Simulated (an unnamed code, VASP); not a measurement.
# YCBr in two plane-wave programs, part 2 of 2

Wanted: the spread between two codes on one cell, functional and k mesh.

VASP 6.6.1 and the unnamed code.

So far: The starting structure; VASP: single point, PBEsol; the unnamed code: single point, PBEsol.

**4. Comparison**

Known differences besides the PAW data sets themselves: the cutoff is 420 eV in the unnamed code and 480 eV in VASP (PREC = Normal); the unnamed code makes its cores anew for this functional, VASP keeps those of its PBE data sets; VASP leaves aspherical gradient terms in its spheres out (LASPH is not set), the unnamed code keeps them. Total energies have different zeros and are not compared.

Compared:

```csv
quantity,unnamed code,VASP,difference
"work function, lower of the two faces (eV)",4.55,4.56,0.00
"work function, higher of the two faces (eV)",4.55,4.56,0.00
```

Forces (eV/Å; atoms numbered as in POSCAR):

| atom | unnamed code x, y, z | VASP x, y, z |
| --- | --- | --- |
| Br1 | -0.004, -0.002, -0.196 | -0.003, -0.002, -0.193 |
| Br2 | 0.004, 0.002, 0.196 | 0.003, 0.002, 0.193 |
| Y3 | 0.061, 0.033, -0.078 | 0.057, 0.031, -0.082 |
| Y4 | -0.061, -0.033, 0.078 | -0.057, -0.031, 0.082 |
| C5 | -0.035, -0.019, -0.060 | 0.064, 0.035, 0.017 |
| C6 | 0.035, 0.019, 0.060 | -0.064, -0.035, -0.017 |

The forces differ by 46 meV/Å r.m.s., which is 58.9 % of the r.m.s. force of 0.08 eV/Å (both taken over all components).

**5. What moves the difference**

The difference is large enough to ask for its cause, so further runs change the set-up of one program at a time, as the table lists.

```
                                                           run  r.m.s. force difference (meV/Å)
                                                      as above                               46
cores kept as stored, as VASP does, whose cores stay as stored                               43
                      unnamed's larger PAW set (cutoff 800 eV)                               45
                   norm-conserving potentials (cutoff 1116 eV)                              8.9
```

Wall times of the further runs, in the table's order: the unnamed code 3.5 s, the unnamed code 12 s and the unnamed code 12 s, on 4 threads of Intel Xeon Platinum 8488C (Sapphire Rapids), shared host.

**6. VASP: single point, LDA**

A single point gives forces, pressure and levels at one fixed geometry, so differences don't come from the geometry; what else differs is listed under the comparison.

File INCAR:

```
SYSTEM = YCBr
PREC = Normal
ENCUT = 480
EDIFF = 1E-06
NELM = 120
ISMEAR = 0
SIGMA = 0.05
LREAL = .FALSE.
ALGO = Normal
GGA = CA
NBANDS = 28
LORBIT = 11
LWAVE = .FALSE.
LCHARG = .FALSE.
KPAR = 4
IDIPOL = 3
LDIPOL = .TRUE.
DIPOL = 0.5 0.5 0.5
LVHAR = .TRUE.
LVACPOTAV = .TRUE.
```

File POSCAR:

```
YCBr
1.0
    3.9741195070      0.0000000000      0.0000000000
    2.1680764830      3.3306261000      0.0000000000
    0.0000000000      0.0000000000     21.6675556976
Br Y C
2 2 2
Direct
    0.4807442180      0.4807442180      0.6538603570
    0.0462049410      0.0462049410      0.3461396430
    0.1361383490      0.1361383490      0.5672032610
    0.3908108100      0.3908108100      0.4327967390
    0.8419816560      0.8419816560      0.5174841820
    0.6849675040      0.6849675040      0.4825158180
```

File KPOINTS:

```
Automatic mesh
0
Gamma
8 8 1
0 0 0
```

PAW data sets: Br, Y_sv and C (PBE family, release 64).

Run with:

```
$ mpirun -np 4 vasp_std
```

Numbers of over 12 decimals in the logs are rounded to 6 here.

What it wrote:

```text
[banner, memory and clock lines left out]
running    4 mpi-ranks, on    1 nodes
[...]
[... a notice as in an earlier step ...]

 LDA part: xc-table for (Slater(with rela. corr.)+CA(PZ))
 , standard interpolation
 POSCAR, INCAR and KPOINTS ok, starting setup
[...]
entering main loop
       N       E                     dE             d eps       ncg     rms          rms(c)
DAV:   1     0.301879131971E+03    0.30188E+03   -0.19262E+04  1352   0.123E+03
DAV:   2    -0.121816307578E+02   -0.31406E+03   -0.30871E+03  1504   0.294E+02
DAV:   3    -0.493949057297E+02   -0.37213E+02   -0.36932E+02  1808   0.846E+01
DAV:   4    -0.515915852099E+02   -0.21967E+01   -0.21918E+01  1904   0.205E+01
[...]
DAV:  20    -0.451909242908E+02   -0.45522E-05   -0.13090E-07   860   0.151E-03    0.714E-04
DAV:  21    -0.451909267669E+02   -0.24760E-05   -0.19780E-07   952   0.155E-03    0.404E-04
DAV:  22    -0.451909272426E+02   -0.47575E-06   -0.25593E-08   836   0.731E-04
 [... a notice as in an earlier step ...]

   1 F= -.45190927E+02 E0= -.45188183E+02  d E =-.548908E-02
```

From OUTCAR (step 6):

```text
  Total       -3.4512727     -3.4922523     -3.0919677      0.0314766     -0.0039755     -0.0073315
  in kB      -19.2802710    -19.5092002    -17.2730410      0.1758419     -0.0222087     -0.0409568
  external PRESSURE =     -18.6875041 kB  Pullay stress =       0.0000000 kB

 POSITION                                       TOTAL-FORCE (eV/Angst)
 -----------------------------------------------------------------------------------
      2.95283      1.60118     14.16756         0.007716      0.004184     -0.379452
      0.28380      0.15389      7.50000        -0.007716     -0.004184      0.379452
      0.83619      0.45343     12.28991         0.044535      0.024149     -0.113065
      2.40044      1.30164      9.37765        -0.044535     -0.024149      0.113065
      5.17162      2.80433     11.21262        -0.249103     -0.135077     -0.245188
      4.20720      2.28137     10.45494         0.249103      0.135077      0.245188
 -----------------------------------------------------------------------------------
    total drift:                                0.000036      0.000020      0.000032

  FREE ENERGIE OF THE ION-ELECTRON SYSTEM (eV)
  ---------------------------------------------------
  free  energy   TOTEN  =       -45.1909272426 eV

  energy  without entropy=      -45.1854381591  energy(sigma->0) =      -45.18818270

[... 2 parts as in an earlier step ...]

[... 1 further part left out ...]
[key lines of the parts left out:]
E-fermi :  -1.0846
```

**7. The unnamed code: single point, LDA**

The same cell, functional (in two slightly different forms), mesh and smearing now go to the unnamed code, which takes its cutoff from its data sets.

File input.yaml:

```yaml
crystal:
  lattice:
    - [3.974119507, 0.0, 0.0]
    - [2.168076483, 3.3306261, 0.0]
    - [0.0, 0.0, 21.6675556976]
  atoms:
    - { symbol: Br, position: [0.480744218, 0.480744218, 0.653860357] }
    - { symbol: Br, position: [0.046204941, 0.046204941, 0.346139643] }
    - { symbol: "Y", position: [0.136138349, 0.136138349, 0.567203261] }
    - { symbol: "Y", position: [0.39081081, 0.39081081, 0.432796739] }
    - { symbol: C, position: [0.841981656, 0.841981656, 0.517484182] }
    - { symbol: C, position: [0.684967504, 0.684967504, 0.482515818] }
hamiltonian:
  xc: lda
  pseudopotentials: { kind: paw }
kpoints:
  mp_grid: { grid: [8, 8, 1] }
scf:
  occupations: { method: gaussian, width: 0.05 }
  n_extra_bands: 5
efield:
  axis: 3
  dipole_correction: true
  ramp_width: 0.04
output:
  forces: true
  eigenvalues: true
```

Run with:

```
$ dft run input.yaml --threads 4 --pin off --max-ram 9216MiB --backend cpu --events-out ev --progress --plain --runs-dir out
```

What it wrote:

```text
[...]
Crystal: 6 atoms, lattice volume = 286.798 Å³
Basis set: ecut = 420 eV, 5633 PW (Γ)
Bands: 27, of which v1, the nominal top of the filled ones, is band 22 counted from 1 (21 counted from 0)
Symmetry: 2 space group operations
k-points: 21 of 64 (time reversal used)
[...]
k-point 1: bands = [... 18 lower, -2.2558, -2.0966, -2.0260, 0.2575, 0.9223, 2.0023, 3.3573, 3.6158, ... 1 higher]
  k-point 2: bands = [... 18 lower, -2.6510, -2.3507, -2.1809, -0.3665, 1.4704, 2.6731, 3.3131, 3.8900, ... 1 higher]
  k-point 20: bands = [... 18 lower, -2.4190, -2.2852, -1.9660, 0.4820, 2.9647, 3.1813, 3.8730, 4.1179, ... 1 higher]
[key lines of the parts left out:]
SCF converged after 8 iterations
Free energy (F): -13371.414683 eV
Fermi energy:    0.947043 eV
Dipole field:    D = 0.000007 V/Å  (p = 0.000011 e·Å, saw-weighted, corrected)
Work function:   Φ+ = 4.7811 eV   Φ− = 4.7812 eV
```

Wall time 2.4 s (4 threads of Intel Xeon Platinum 8488C (Sapphire Rapids), shared host); peak memory 0.61 GiB.

**8. Side by side**

What differs besides the data sets and the points named for the pairs above, as far as they apply: the two LDA forms differ slightly. Total energies have different zeros and are not compared.

Both answers:

| quantity | unnamed code | VASP | difference |
| --- | --- | --- | --- |
| work function, lower of the two faces (eV) | 4.78 | 4.79 | -0.01 |
| work function, higher of the two faces (eV) | 4.78 | 4.79 | -0.01 |

Forces (eV/Å; atoms numbered as in POSCAR):

| atom | unnamed code x, y, z | VASP x, y, z |
| --- | --- | --- |
| Br1 | 0.011, 0.006, -0.396 | 0.008, 0.004, -0.379 |
| Br2 | -0.011, -0.006, 0.396 | -0.008, -0.004, 0.379 |
| Y3 | 0.032, 0.017, -0.126 | 0.045, 0.024, -0.113 |
| Y4 | -0.032, -0.017, 0.126 | -0.045, -0.024, 0.113 |
| C5 | -0.327, -0.177, -0.304 | -0.249, -0.135, -0.245 |
| C6 | 0.327, 0.177, 0.304 | 0.249, 0.135, 0.245 |

The forces differ by 36 meV/Å r.m.s., which is 19.9 % of the r.m.s. force of 0.18 eV/Å (both taken over all components).

**9. Looking for the cause**

The difference is large enough to ask for its cause, so further runs change the set-up of one program at a time, as the table lists.

| run | r.m.s. force difference (meV/Å) |
| --- | --- |
| as above | 36 |
| cores kept as stored, as VASP does, whose cores stay as stored | 25 |
| unnamed code's larger PAW set (cutoff 800 eV) | 34 |
| norm-conserving potentials (cutoff 1116 eV) | 15 |

Wall times of the further runs, in the table's order: the unnamed code 3.4 s, the unnamed code 16 s and the unnamed code 10 s, on 4 threads of Intel Xeon Platinum 8488C (Sapphire Rapids), shared host.

**10. The unnamed code: single point, RPBE**

A single point gives forces, pressure and levels at one fixed geometry, so differences don't come from the geometry; what else differs is listed under the comparison.

Changes to input.yaml since step 7:

```diff
@@ -13,3 +13,3 @@
 hamiltonian:
-  xc: lda
+  xc: rpbe
   pseudopotentials: { kind: paw }
```

What it wrote:

```text
[...]
Crystal: 6 atoms, lattice volume = 286.798 Å³
Basis set: ecut = 420 eV, 5633 PW (Γ), exchange–correlation on 54×54×300 points (8 copies of the dense FFT grid, shifted against one another)
Bands: 27, of which v1, the nominal top of the filled ones, is band 22 counted from 1 (21 counted from 0)
Symmetry: 2 space group operations
[...]
k-point 1: bands = [... 18 lower, -1.9397, -1.7926, -1.7143, 0.6884, 1.3534, 2.5089, 3.8745, 4.0961, ... 1 higher]
  k-point 2: bands = [... 18 lower, -2.3171, -2.0416, -1.8563, 0.0658, 1.9098, 3.1668, 3.8175, 4.3317, ... 1 higher]
  k-point 20: bands = [... 18 lower, -2.1125, -1.9791, -1.6019, 1.0025, 3.4170, 3.7052, 4.3015, 4.5533, ... 1 higher]
[key lines of the parts left out:]
SCF converged after 8 iterations
Free energy (F): -13800.875920 eV
Fermi energy:    1.401772 eV
Dipole field:    D = 0.000000 V/Å  (p = 0.000000 e·Å, saw-weighted, corrected)
Work function:   Φ+ = 4.3572 eV   Φ− = 4.3572 eV
```

It took 2.5 s on 4 threads; peak memory 0.64 GiB; 9.2 s of CPU time.

**11. VASP: single point, RPBE**

The same cell, functional, mesh and smearing now go to VASP, with its own data sets and cutoff.

Changes to INCAR since step 6:

```diff
@@ -9,3 +9,3 @@
 ALGO = Normal
-GGA = CA
+GGA = RP
 NBANDS = 28
```

POSCAR is that of step 6.

KPOINTS is that of step 6.

Run with:

```
$ mpirun -np 4 vasp_std
```

What it wrote:

```text
[banner, memory and clock lines left out]
running    4 mpi-ranks, on    1 nodes
[...]
[... a notice as in an earlier step ...]

 LDA part: xc-table for (Slater+PW92), standard interpolation
 POSCAR, INCAR and KPOINTS ok, starting setup
[...]
entering main loop
       N       E                     dE             d eps       ncg     rms          rms(c)
DAV:   1     0.307581451226E+03    0.30758E+03   -0.19252E+04  1352   0.123E+03
DAV:   2    -0.643280731685E+01   -0.31401E+03   -0.30832E+03  1508   0.294E+02
DAV:   3    -0.433970376515E+02   -0.36964E+02   -0.36687E+02  1808   0.843E+01
DAV:   4    -0.455197421843E+02   -0.21227E+01   -0.21182E+01  1876   0.202E+01
[...]
DAV:  20    -0.391772056792E+02   -0.14116E-05   -0.15198E-07   848   0.191E-03    0.517E-04
DAV:  21    -0.391772068448E+02   -0.11656E-05   -0.80925E-08   864   0.116E-03    0.572E-04
DAV:  22    -0.391772072226E+02   -0.37776E-06   -0.29869E-08   840   0.730E-04
 [... a notice as in an earlier step ...]

   1 F= -.39177207E+02 E0= -.39174576E+02  d E =-.526327E-02
```

From OUTCAR (step 11):

```text
  Total        2.4149310      2.1164094      1.8037214      0.2292963      0.1489333      0.2746562
  in kB       13.4908273     11.8231595     10.0763519      1.2809461      0.8320043      1.5343460
  external PRESSURE =      11.7967796 kB  Pullay stress =       0.0000000 kB

 POSITION                                       TOTAL-FORCE (eV/Angst)
 -----------------------------------------------------------------------------------
      2.95283      1.60118     14.16756        -0.007436     -0.004032      0.270914
      0.28380      0.15389      7.50000         0.007436      0.004032     -0.270914
      0.83619      0.45343     12.28991         0.018265      0.009904     -0.059856
      2.40044      1.30164      9.37765        -0.018265     -0.009904      0.059856
      5.17162      2.80433     11.21262         0.357093      0.193635      0.265585
      4.20720      2.28137     10.45494        -0.357093     -0.193635     -0.265585
 -----------------------------------------------------------------------------------
    total drift:                                0.000070      0.000038      0.000027

  FREE ENERGIE OF THE ION-ELECTRON SYSTEM (eV)
  ---------------------------------------------------
  free  energy   TOTEN  =       -39.1772072226 eV

  energy  without entropy=      -39.1719439559  energy(sigma->0) =      -39.17457559

[... 2 parts as in an earlier step ...]

[... 1 further part left out ...]
[key lines of the parts left out:]
E-fermi :  -0.6313
```

**12. Side by side**

The two programs side by side:

| quantity | unnamed code | VASP | difference |
| --- | --- | --- | --- |
| work function, lower of the two faces (eV) | 4.36 | 4.36 | -0.01 |
| work function, higher of the two faces (eV) | 4.36 | 4.36 | -0.01 |

Forces (eV/Å; atoms numbered as in POSCAR):

```csv
atom,"unnamed code x, y, z","VASP x, y, z"
Br1,"-0.010, -0.005, 0.274","-0.007, -0.004, 0.271"
Br2,"0.010, 0.005, -0.274","0.007, 0.004, -0.271"
Y3,"0.028, 0.015, -0.054","0.018, 0.010, -0.060"
Y4,"-0.028, -0.015, 0.054","-0.018, -0.010, 0.060"
C5,"0.248, 0.135, 0.181","0.357, 0.194, 0.266"
C6,"-0.248, -0.135, -0.181","-0.357, -0.194, -0.266"
```

The forces differ by 50 meV/Å r.m.s., which is 26.8 % of the r.m.s. force of 0.19 eV/Å (both taken over all components).

**13. Looking for the cause**

The difference is large enough to ask for its cause, so further runs change the set-up of one program at a time, as the table lists.

| run | r.m.s. force difference (meV/Å) |
| --- | --- |
| as above | 50 |
| cores kept as stored, as VASP does | 52 |
| unnamed code's larger PAW set (cutoff 800 eV) | 52 |
| norm-conserving potentials (cutoff 1116 eV) | 142 |

Wall times of the further runs, in the table's order: the unnamed code 3.5 s, the unnamed code 12 s and the unnamed code 11 s, on 4 threads of Intel Xeon Platinum 8488C (Sapphire Rapids), shared host.

**14. Results**

| Property | Result |
| --- | --- |
| r.m.s. force difference (single point, PBEsol) | 46 meV/Å |
| r.m.s. force difference (single point, LDA) | 36 meV/Å |
| r.m.s. force difference (single point, RPBE) | 50 meV/Å |

In words: The r.m.s. force difference is 50 meV/Å (single point, RPBE), beyond the 12 meV/Å picked in this series as the mark of a large difference. For single point, PBEsol: with norm-conserving potentials (cutoff 1116 eV) the r.m.s. force difference shrinks in size, from 46 to 8.9 meV/Å. For single point, LDA: with norm-conserving potentials (cutoff 1116 eV) the r.m.s. force difference shrinks in size, from 36 to 15 meV/Å. For single point, RPBE: no further run halves the r.m.s. force difference (one raises it to 142 meV/Å); only the unnamed code's side was varied. 3 further runs on this material are not shown. How closely two codes agree says nothing of how well the functional describes the real material.

[Lines on the potential files, build, host, timing and source positions are cut from VASP's logs without a mark.]

[Logs are printed without paths, hosts, clocks, repeated set-up lines and the standing remarks that a program may print on its own settings, such as how far it seeks lower states.]

[Hosts, paths, dates, database ids (printed as entryN), source tags and the programs' standing remarks are cut or masked in the printed files.]
